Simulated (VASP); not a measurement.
# WSe2: the relaxed cell at several levels, part 4 of 4

Aim: relax WSe2 at several levels and hold each cell against experiment. The start is a cell from a database of measured crystal structures.

VASP 6.6.1, plane waves and PAW; the level of theory is named at each step.

So far. Step 7 (Relaxation with r2SCAN + rVV10): It ends at 20.67 Å³/atom, +2.0 % from the start, with 0.01 GPa left. The conventional cell has a = 3.298 and c = 13.164 Å. Against plain r2SCAN, the dispersion term moves a by -0.4 % and c by -4.1 %. Step 8 (Relaxation with optB86b-vdW): It ends at 20.60 Å³/atom, +1.6 % from the start, with 0.04 GPa left. The conventional cell has a = 3.298 and c = 13.119 Å.

The database entry behind the starting cell differs from later determinations by our own check (a about 0.2 % long), so it need not match the best structure at ambient conditions.

## (9) Relaxation with rev-vdW-DF2

This step: rev-vdW-DF2; plane waves and PAW (W, Se) (VASP 6.6.1).

rev-vdW-DF2 revises the exchange of vdW-DF2 for solids.

The input, INCAR:

```
SYSTEM = WSe2
PREC = Accurate
ENCUT = 520
EDIFF = 1E-06
NELM = 100
ISMEAR = -1
SIGMA = 0.05
LREAL = .FALSE.
ALGO = Normal
GGA = MK
AGGAC = 0
LUSE_VDW = .TRUE.
PARAM1 = 0.1234
PARAM2 = 0.711357
ZAB_VDW = -1.8867
LASPH = .TRUE.
NBANDS = 24
LORBIT = 11
LWAVE = .FALSE.
LCHARG = .FALSE.
KPAR = 4
IBRION = 2
NSW = 60
ISIF = 3
EDIFFG = -0.01
```

The input, POSCAR:

```
WSe2
1.0
    3.2900000000      0.0000000000      0.0000000000
   -1.6450000000      2.8492235785      0.0000000000
    0.0000000000      0.0000000000     12.9700000000
W Se
2 4
Direct
    0.3333333333      0.6666666667      0.2500000000
    0.6666666667      0.3333333333      0.7500000000
    0.3333333333      0.6666666667      0.6210000000
    0.6666666667      0.3333333333      0.1210000000
    0.3333333333      0.6666666667      0.8790000000
    0.6666666667      0.3333333333      0.3790000000
```

The input, KPOINTS:

```
Automatic mesh
0
Gamma
8 8 2
0 0 0
```

PAW data sets: W and Se (PBE family, release 64).

Command:

```sh
mpirun -np 4 vasp_std
```

The log of the run:

```text
[... set-up lines as in an earlier step ...]
 entering main loop
       N       E                     dE             d eps       ncg     rms          rms(c)
DAV:   1     0.200718825060E+03    0.20072E+03   -0.15642E+04   960   0.131E+03
DAV:   2    -0.202179136159E+02   -0.22094E+03   -0.21251E+03  1320   0.267E+02
DAV:   3    -0.357384673073E+02   -0.15521E+02   -0.15396E+02  1272   0.701E+01
DAV:   4    -0.360601691011E+02   -0.32170E+00   -0.32061E+00  1344   0.105E+01
[...]
DAV:  12    -0.340434597073E+02    0.55875E-05   -0.27083E-04  1360   0.884E-02    0.365E-02
DAV:  13    -0.340434611413E+02   -0.14340E-05   -0.13956E-05  1248   0.218E-02    0.121E-02
DAV:  14    -0.340434607306E+02    0.41069E-06   -0.10114E-06   832   0.625E-03
   1 F= -.34043461E+02 E0= -.34043460E+02  d E =-.340435E+02
[... from here on, the cycles between the ionic steps are left out ...]
   2 F= -.34003286E+02 E0= -.34003286E+02  d E =0.401743E-01
   3 F= -.34053701E+02 E0= -.34053701E+02  d E =-.102406E-01
   4 F= -.34053702E+02 E0= -.34053701E+02  d E =-.102415E-01
   5 F= -.34053782E+02 E0= -.34053781E+02  d E =-.798820E-04
   6 F= -.34053819E+02 E0= -.34053818E+02  d E =-.117038E-03
   7 F= -.34053876E+02 E0= -.34053875E+02  d E =-.562534E-04
   8 F= -.34053950E+02 E0= -.34053950E+02  d E =-.131200E-03
   9 F= -.34053996E+02 E0= -.34053995E+02  d E =-.454897E-04
  10 F= -.34054030E+02 E0= -.34054030E+02  d E =-.800295E-04
[...]
reached required accuracy - stopping structural energy minimisation
```

Wall time 8.6 min (4 MPI ranks of Intel Xeon 6975P-C (Granite Rapids), shared host); peak memory 2.1 GiB.

From OUTCAR (step 9):

```text
  Total        0.0331176      0.0331176      0.0489291      0.0000000      0.0000000      0.0000000
  in kB        0.4305203      0.4305203      0.6360660      0.0000000      0.0000000      0.0000000
  external PRESSURE =       0.4990355 kB  Pullay stress =       0.0000000 kB

 POSITION                                       TOTAL-FORCE (eV/Angst)
 -----------------------------------------------------------------------------------
     -0.00000      1.90419      3.27073        -0.000000     -0.000000      0.000000
      1.64908      0.95209      9.81219        -0.000000      0.000000      0.000000
     -0.00000      1.90419      8.12653         0.000000      0.000000     -0.001537
      1.64908      0.95209      1.58507         0.000000     -0.000000     -0.001537
     -0.00000      1.90419     11.49784        -0.000000      0.000000      0.001537
      1.64908      0.95209      4.95639         0.000000     -0.000000      0.001537
 -----------------------------------------------------------------------------------
    total drift:                               -0.000000      0.000000     -0.000000

  FREE ENERGIE OF THE ION-ELECTRON SYSTEM (eV)
  ---------------------------------------------------
  free  energy   TOTEN  =       -34.0540304999 eV

  energy  without entropy=      -34.0540290607  energy(sigma->0) =      -34.05402978

[... 2 parts as in an earlier step ...]

[... 2 further parts left out ...]
[key lines of the parts left out:]
E-fermi :   5.4936
```

It ends at 20.54 Å³/atom, +1.4 % from the start, with 0.05 GPa left. The conventional cell has a = 3.298 and c = 13.083 Å.

## (10) The cells as a table

This step: relaxed cells at several levels; plane waves and PAW (VASP 6.6.1).

No new run; the numbers come from the runs before.

Lengths are those of the conventional cell; cost is the wall time of each run, as given at its step, times its ranks, without the set-up around it. Results by level, by row:

| level | volume (Å³/atom) | change from the start (%) | a (Å) | c (Å) | cost (core minutes) |
| --- | --- | --- | --- | --- | --- |
| LDA | 19.62 | -3.2 | 3.255 | 12.83 | 3.67 |
| PBEsol | 20.4 | 0.7 | 3.269 | 13.22 | 3.33 |
| PBE | 23.32 | 15.1 | 3.317 | 14.68 | 10.9 |
| r2SCAN | 21.7 | 7.1 | 3.31 | 13.72 | 13.6 |
| PBE + D3(BJ) | 19.78 | -2.4 | 3.275 | 12.78 | 3.13 |
| r2SCAN + rVV10 | 20.67 | 2 | 3.298 | 13.16 | 35.5 |
| optB86b-vdW | 20.6 | 1.6 | 3.298 | 13.12 | 37.3 |
| rev-vdW-DF2 | 20.54 | 1.4 | 3.298 | 13.08 | 34.4 |

## (11) Outcome

```
volume, LDA            : 19.62 Å³/atom
volume, PBEsol         : 20.40 Å³/atom
volume, PBE            : 23.32 Å³/atom
volume, r2SCAN         : 21.70 Å³/atom
volume, PBE + D3(BJ)   : 19.78 Å³/atom
volume, r2SCAN + rVV10 : 20.67 Å³/atom
volume, optB86b-vdW    : 20.60 Å³/atom
volume, rev-vdW-DF2    : 20.54 Å³/atom
```

In words: For WSe2 the levels give volumes between 19.62 Å³/atom (LDA) and 23.32 Å³/atom (PBE), a spread of 18.8 %, while the cost of the finished runs spans a factor of 12. Only c has a measured value here, so the levels are not ranked on the whole cell. The costs hold the number of ionic steps as well as the price of the functional. The closing table has room for seven levels; optB86b-vdW stands in the table of levels alone. Adding D3(BJ) to PBE changes the volume by -15.2 % (a by -1.3 % and c by -12.9 %). Adding rVV10 to r2SCAN changes the volume by -4.8 % (a by -0.4 % and c by -4.1 %). The bonds form layers, and the correction acts mostly on one axis: the spacing that dispersion holds. Within 0.02 Å all end in space group P6_3/mmc; the runs can't lower the symmetry of the start. Spin-orbit coupling is left out. Each is a single relaxation on the plane waves of the start cell, so larger changes of volume carry a basis-set error that was not tested here.

Calculation against experiment:

| quantity | measured | LDA | PBEsol | PBE | r2SCAN | PBE + D3(BJ) | r2SCAN + rVV10 | rev-vdW-DF2 |
| --- | --- | --- | --- | --- | --- | --- | --- | --- |
| lattice constant c (Å) | 12.96 | 12.829 (-1.0 %) | 13.220 (+2.0 %) | 14.680 (+13.3 %) | 13.721 (+5.9 %) | 12.782 (-1.4 %) | 13.164 (+1.6 %) | 13.083 (+0.9 %) |

Measured values from pmc:4877596 (2016).

Verdict: For the lattice constant c, of the levels listed nearest comes rev-vdW-DF2 (+0.9 %, fair agreement) and farthest PBE (+13.3 %, a clear miss). The grades are ours: good and fair within 0.8 and 2 % for the lattice constant c. Zero-point motion and thermal expansion are not in the computed lattice constants.

[Lines on the potential files, build, host, timing and source positions are cut from VASP's logs without a mark.]

[Logs are printed without paths, hosts, clocks, repeated set-up lines and the standing remarks that a program may print on its own settings, such as how far it seeks lower states.]

[Hosts, paths, dates, database ids (printed as entryN), source tags and the programs' standing remarks are cut or masked in the printed files.]

[A measured line is paired with the nearest computed mode of its activity, which favours agreement.]

[In band tables of VASP the shares of atoms and orbitals are scaled to a sum of 1 inside the atoms' spheres.]
